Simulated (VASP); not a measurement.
# BaZn2Sb2 (I4mm) in VASP: reference runs

Aim: a first look at BaZn2Sb2 with PBE, on the cell as given.

Program: VASP 6.6.1. These are calculated values, not measurements. Logs are shortened: lines on timing, memory, paths and dates and some standing lists are left out, and cuts for length are marked.

## (1) Starting point

Symmetry: I4mm, No. 107, tetragonal system. The conventional cell has a = 4.699 Å, b = 4.699 Å, c = 21.065 Å, α = 90.00°, β = 90.00°, γ = 90.00°. Ba (site symmetry 4mm) has 4 Sb at 3.42 Å and 4 Zn at 3.52 Å as nearest neighbours. Sb (site symmetry 4mm) is surrounded by 4 Zn at 2.98 Å and 4 Ba at 3.42 Å. Around Sb (site symmetry 4mm) lie 4 Zn at 2.71 Å. Zn (site symmetry 2mm) is surrounded by 4 Sb at 2.71 to 2.98 Å.

The cell comes from a database or a generator and needn't be the stable form of this composition.

## (2) Single point, PBE

The input, INCAR:

```
PREC     = Accurate       # precision mode
ENCUT    = 520            # plane-wave cutoff, eV
EDIFF    = 1E-7           # SCF threshold, eV
ISMEAR   = -1             # smearing method
SIGMA    = 0.05           # smearing width, eV
LREAL    = False          # projectors in reciprocal space
LASPH    = True           # aspherical terms in the spheres
NELM     = 100            # most SCF steps
ALGO     = Normal         # electronic algorithm
ISIF     = 2              # what is computed and relaxed
LWAVE    = False          # write WAVECAR
LCHARG   = False          # write CHGCAR
GGA      = PE             # functional
NBANDS   = 30             # bands
```

The input, KPOINTS:

```
Automatic mesh
0
Gamma
  8 8 8
```

The input, POSCAR:

```
BaZn2Sb2
1.0
   -2.3497450000      2.3497450000     10.5324100000
    2.3497450000     -2.3497450000     10.5324100000
    2.3497450000      2.3497450000    -10.5324100000
Ba Sb Zn
1 2 2
Direct
    0.8709650000      0.8709650000      0.0000000000
    0.3332970000      0.3332970000      0.0000000000
    0.6822050000      0.6822050000      0.0000000000
    0.2466660000      0.7466660000      0.5000000000
    0.7466660000      0.2466660000      0.5000000000
```

Potentials or basis: VASP PAW PBE potentials, release 64 (Ba_sv, Sb, Zn).

Command:

```
cat potpaw_PBE.64/Ba_sv/POTCAR potpaw_PBE.64/Sb/POTCAR potpaw_PBE.64/Zn/POTCAR > POTCAR
mpirun -np 1 vasp_std > vasp.out
```

OUTCAR:

```text
PREC = Accurate
   ENCUT = 520
   EDIFF = 1E-7
   ISMEAR = -1
   LREAL = False
   LASPH = True
   NELM = 100
   ISIF = 2
   GGA = PE

 ion  position               nearest neighbor table
   1  0.871  0.871  0.000-   2 3.42   2 3.42   2 3.42   2 3.42   5 3.52   5 3.52   4 3.52   4 3.52
                             3 3.98
   2  0.333  0.333  0.000-   4 2.98   5 2.98   4 2.98   5 2.98   1 3.42   1 3.42   1 3.42   1 3.42

   3  0.682  0.682  0.000-   4 2.71   5 2.71   4 2.71   5 2.71   1 3.98
   4  0.247  0.747  0.500-   3 2.71   3 2.71   2 2.98   2 2.98   1 3.52   1 3.52
   5  0.747  0.247  0.500-   3 2.71   3 2.71   2 2.98   2 2.98   1 3.52   1 3.52

  LATTYP: Found a body centered tetragonal cell.
 ALAT       =     4.6994900000
 C/A-ratio  =     4.4823629798

  Lattice vectors:

 A1 = (  -2.3497450000,   2.3497450000,  10.5324100000)
 A2 = (   2.3497450000,  -2.3497450000,  10.5324100000)
 A3 = (   2.3497450000,   2.3497450000, -10.5324100000)

Analysis of symmetry for initial positions (statically):
=====================================================================
 Subroutine PRICEL returns:
 Original cell was already a primitive cell.

 Routine SETGRP: Setting up the symmetry group for a
 body centered tetragonal supercell.

 Subroutine GETGRP returns: Found  8 space group operations
 (whereof  8 operations were pure point group operations)
 out of a pool of 16 trial point group operations.

The static configuration has the point symmetry C_4v.

Analysis of symmetry for dynamics (positions and initial velocities):
=====================================================================
 Subroutine PRICEL returns:
 Original cell was already a primitive cell.

 Routine SETGRP: Setting up the symmetry group for a
 body centered tetragonal supercell.

 Subroutine GETGRP returns: Found  8 space group operations
 (whereof  8 operations were pure point group operations)
 out of a pool of 16 trial point group operations.

The dynamic configuration has the point symmetry C_4v.

 Subroutine INISYM returns: Found  8 space group operations
 (whereof  8 operations are pure point group operations),
 and found     1 'primitive' translations

----------------------------------------------------------------------------------------

                                     Primitive cell

  volume of cell :     232.6104

  direct lattice vectors                    reciprocal lattice vectors
    -2.349745000  2.349745000 10.532410000     0.000000000  0.212789047  0.047472516
     2.349745000 -2.349745000 10.532410000     0.212789047  0.000000000  0.047472516
     2.349745000  2.349745000-10.532410000     0.212789047  0.212789047  0.000000000

  length of vectors
    11.044195921 11.044195921 11.044195921     0.218020225  0.218020225  0.300929157

  position of ions in fractional coordinates (direct lattice)
     0.870965000  0.870965000  0.000000000
     0.333297000  0.333297000  0.000000000
     0.682205000  0.682205000  0.000000000
     0.246666000  0.746666000  0.500000000
     0.746666000  0.246666000  0.500000000

  ion indices of the primitive-cell ions
   primitive index   ion index
                 1           1
                 2           2
                 3           3
                 4           4
                 5           5

----------------------------------------------------------------------------------------

 KPOINTS: Automatic mesh

Automatic generation of k-mesh.
 Grid dimensions read from file:
 generate k-points for:    8    8    8

 Generating k-lattice:

  Cartesian coordinates                     Fractional coordinates (reciprocal lattice)
     0.000000000  0.026598631  0.005934064     0.125000000 -0.000000000  0.000000000
     0.026598631  0.000000000  0.005934064    -0.000000000  0.125000000  0.000000000
     0.026598631  0.026598631  0.000000000     0.000000000  0.000000000  0.125000000

  Length of vectors
     0.027252528  0.027252528  0.037616145

  Shift w.r.t. Gamma in fractional coordinates (k-lattice)
     0.000000000  0.000000000  0.000000000

 Subroutine IBZKPT returns following result:
 ===========================================

 Found     59 irreducible k-points:

 Following reciprocal coordinates:
            Coordinates               Weight
  0.000000  0.000000  0.000000      1.000000
  0.125000  0.000000  0.000000      8.000000
  0.250000  0.000000  0.000000      8.000000
  0.375000  0.000000  0.000000      8.000000
  0.500000  0.000000  0.000000      4.000000
  0.125000  0.125000  0.000000      8.000000
[... 16 lines left out ...]
  0.250000  0.125000  0.125000     16.000000
  0.375000  0.125000  0.125000      8.000000
 [... further k-points ...]
   k-points           NKPTS =     59   k-points in BZ     NKDIM =     59   number of bands    NBANDS=     30
   number of dos      NEDOS =    301   number of ions     NIONS =      5
   total plane-waves  NPLWV = 592704
   dimension x,y,z NGX =    84 NGY =   84 NGZ =   84
   dimension x,y,z NGXF=   168 NGYF=  168 NGZF=  168
   ions per type =               1   2   2
   NGX,Y,Z   is equivalent  to a cutoff of  12.64, 12.64, 12.64 a.u.
   NGXF,Y,Z  is equivalent  to a cutoff of  25.29, 25.29, 25.29 a.u.
 SYSTEM =  unknown system
   PREC   = accura    normal or accurate (medium, high low for compatibility)
   ISTART =      0    job   : 0-new  1-cont  2-samecut
   ICHARG =      2    charge: 1-file 2-atom 10-const
   ISPIN  =      1    spin polarized calculation?
   LNONCOLLINEAR =      F non collinear calculations
   LSORBIT =      F    spin-orbit coupling
   LASPH  =      T    aspherical Exc in radial PAW
   ENCUT  =  520.0 eV  38.22 Ry    6.18 a.u.  20.53 20.53 20.53*2*pi/ulx,y,z
   NELM   =    100;   NELMIN=  2; NELMDL= -5     # of ELM steps
   EDIFF  = 0.1E-06   stopping-criterion for ELM
   LREAL  =      F    real-space projection
   EDIFFG = 0.1E-05   stopping-criterion for IOM
   NSW    =      0    number of steps for IOM
   IBRION =     -1    ionic relax: 0-MD 1-quasi-New 2-CG
   NFREE  =      0    steps in history (QN), initial steepest desc. (CG)
   ISIF   =      2    stress and relaxation
   ISYM   =      2    0-nonsym 1-usesym 2-fastsym
   POTIM  = 0.5000    time-step for ionic-motion
   TEBEG  =    0.0;   TEEND  =   0.0 temperature during run
   PSTRESS=    0.0 pullay stress
   NELECT =      44.0000    total number of electrons
   NUPDOWN=      -1.0000    fix difference up-down
   EMIN   =  10.00;   EMAX   =-10.00  energy-range for DOS
   EFERMI =   0.00;   METHOD = LEGACY
   ISMEAR =    -1;   SIGMA  =   0.05  broadening in eV -4-tet -1-fermi 0-gaus
   EFERMI_NEDOS =   21; number of points for ismear=-14 and -15
   IALGO  =     38    algorithm
   IMIX   =      4    mixing-type and parameters
     AMIX     =   0.40;   BMIX     =  1.00
     AMIX_MAG =   1.60;   BMIX_MAG =  1.00
  volume/ion in A,a.u.               =      46.52       313.95
  Fermi-wavevector in a.u.,A,eV,Ry     =   0.939758  1.775885 12.015916  0.883145
  Thomas-Fermi vector in A             =   2.067102
   LORBIT       =      0    0 simple, 1 ext, 2 COOP (PROOUT), +10 PAW based schemes
   GGA     = PE    functional components
   LHFCALC =     F    Hartree Fock is set to
   AEXX    =    0.0000 exact exchange contribution
   IVDW    =     0    specifies the selected vdW correction
   LEPSILON=     F    determine dielectric tensor
   LRPA    =     F    only Hartree local field effects (RPA)
 non-spin polarized calculation
  energy-cutoff  :      520.00
  volume of cell :      232.61
 maximum number of plane-waves:      6312
 NGX is ok and might be reduce to    84
   NGX = 41   NGY = 41   NGZ = 41

 number of electron      44.0000013 magnetization

 Free energy of the ion-electron system (eV)
  ---------------------------------------------------
  ext. energy  EPLUGINS =         0.00000000
  ---------------------------------------------------
  free energy    TOTEN  =       -14.01103862 eV

  energy without entropy =      -14.00201170  energy(sigma->0) =      -14.00652516

 E-fermi :   1.0815     XC(G=0):  -6.6328

 val. band max:        1.0597094180   @ k =  -0.2500  -0.3750   0.2500
 cond. band min:       1.0857909990   @ k =  -0.1250  -0.2500   0.1250
 fundamental gap:      0.0260815810
 Fermi energy:         1.0814529611

 k-point     1 :       0.0000    0.0000    0.0000
  band No.  band energies     occupation
      1     -27.1815      2.00000
      2     -12.5811      2.00000
      3     -12.3557      2.00000
      4     -12.3557      2.00000
      5      -8.6821      2.00000
      6      -7.8127      2.00000
[... 22 lines left out ...]
     29       4.3500      0.00000
     30       4.3500      0.00000

 k-point     2 :       0.1250    0.0000    0.0000
  band No.  band energies     occupation
      1     -27.1802      2.00000
      2     -12.5770      2.00000
      3     -12.4010      2.00000
      4     -12.3500      2.00000
      5      -8.6029      2.00000
      6      -7.7687      2.00000
[... 22 lines left out ...]
     29       4.9813      0.00000
     30       4.9858      0.00000

 k-point     3 :       0.2500    0.0000    0.0000
  band No.  band energies     occupation
      1     -27.1770      2.00000
      2     -12.5736      2.00000
      3     -12.4986      2.00000
      4     -12.3360      2.00000
      5      -8.3957      2.00000
      6      -7.6708      2.00000
[... 22 lines left out ...]
     29       5.0441      0.00000
     30       5.1969      0.00000

 k-point     4 :       0.3750    0.0000    0.0000
  band No.  band energies     occupation
      1     -27.1738      2.00000
      2     -12.6243      2.00000
      3     -12.5358      2.00000
      4     -12.3219      2.00000
      5      -8.1468      2.00000
      6      -7.5989      2.00000
[... 22 lines left out ...]
     29       4.6846      0.00000
     30       4.8446      0.00000

 k-point     5 :       0.5000    0.0000    0.0000
  band No.  band energies     occupation
      1     -27.1725      2.00000
      2     -12.6604      2.00000
      3     -12.5344      2.00000
      4     -12.3160      2.00000
      5      -8.0175      2.00000
      6      -7.5889      2.00000
[... 22 lines left out ...]
     29       4.4064      0.00000
     30       5.0874      0.00000
[... 526 lines left out ...]
     29       5.3047      0.00000
     30       5.8023      0.00000

 k-point    22 :       0.1250    0.1250    0.1250
  band No.  band energies     occupation
      1     -27.1725      2.00000
      2     -12.5562      2.00000
      3     -12.4797      2.00000
      4     -12.4463      2.00000
      5      -8.1740      2.00000
      6      -7.6319      2.00000
[... 22 lines left out ...]
     29       4.8415      0.00000
     30       5.1977      0.00000

 k-point    23 :       0.2500    0.1250    0.1250
  band No.  band energies     occupation
      1     -27.1694      2.00000
      2     -12.5727      2.00000
      3     -12.5204      2.00000
      4     -12.4361      2.00000
      5      -7.9713      2.00000
      6      -7.6406      2.00000
[... 22 lines left out ...]
     29       4.9069      0.00000
     30       5.3751      0.00000

 k-point    24 :       0.3750    0.1250    0.1250
  band No.  band energies     occupation
      1     -27.1681      2.00000
      2     -12.5997      2.00000
      3     -12.5218      2.00000
      4     -12.4260      2.00000
      5      -7.8484      2.00000
      6      -7.6797      2.00000
[... 22 lines left out ...]
     29       5.0671      0.00000
     30       5.5343      0.00000

 [... further k-points ...]

------------------------ aborting loop because EDIFF is reached ----------------------------------------

  FORCE on cell =-STRESS in cart. coord.  units (eV):
  Direction    XX          YY          ZZ          XY          YZ          ZX
  --------------------------------------------------------------------------------------
  -------------------------------------------------------------------------------------
  Total       -0.3787595     -0.3787595     -0.1139812      0.0000000     -0.0000000      0.0000000
  in kB       -2.6088248     -2.6088248     -0.7850814      0.0000000     -0.0000000      0.0000000
  external PRESSURE =      -2.0009103 kB  Pullay stress =       0.0000000 kB

 VOLUME and BASIS-vectors are now :
 -----------------------------------------------------------------------------
  energy-cutoff  :      520.00
  volume of cell :      232.61
      direct lattice vectors                 reciprocal lattice vectors
    -2.349745000  2.349745000 10.532410000     0.000000000  0.212789047  0.047472516
     2.349745000 -2.349745000 10.532410000     0.212789047  0.000000000  0.047472516
     2.349745000  2.349745000-10.532410000     0.212789047  0.212789047  0.000000000

 POSITION                                       TOTAL-FORCE (eV/Angst)
 -----------------------------------------------------------------------------------
      0.00000      0.00000     18.34672        -0.000000     -0.000000      0.024522
      0.00000      0.00000      7.02084         0.000000      0.000000      0.068071
      0.00000      0.00000     14.37053         0.000000      0.000000     -0.075998
      2.34974      0.00000      5.19597        -0.000000     -0.000000     -0.008298
      0.00000      2.34974      5.19597        -0.000000     -0.000000     -0.008298
 -----------------------------------------------------------------------------------
    total drift:                               -0.000001     -0.000001      0.006262

  FREE ENERGIE OF THE ION-ELECTRON SYSTEM (eV)
  ---------------------------------------------------
  free  energy   TOTEN  =       -14.0110386203 eV

  energy  without entropy=      -14.0020117016  energy(sigma->0) =      -14.00652516
```

Wall time 41 min (1 thread of Intel Xeon Platinum 8259CL at 2.50GHz (Skylake/Cascade Lake), shared host); peak memory 1.3 GiB.

Results:

```yaml
Free_energy: -14.0110 eV
Pressure: -0.2 GPa
Largest_force: 0.076 eV/Å
Band_gap_on_the_k_mesh: none (metal or under the smearing width)
```

Forces on the atoms (eV/Å):
```
Ba   0.000  0.000  0.025
Sb   0.000  0.000  0.068
Sb   0.000  0.000 -0.076
Zn   0.000  0.000 -0.008
Zn   0.000  0.000 -0.008
```
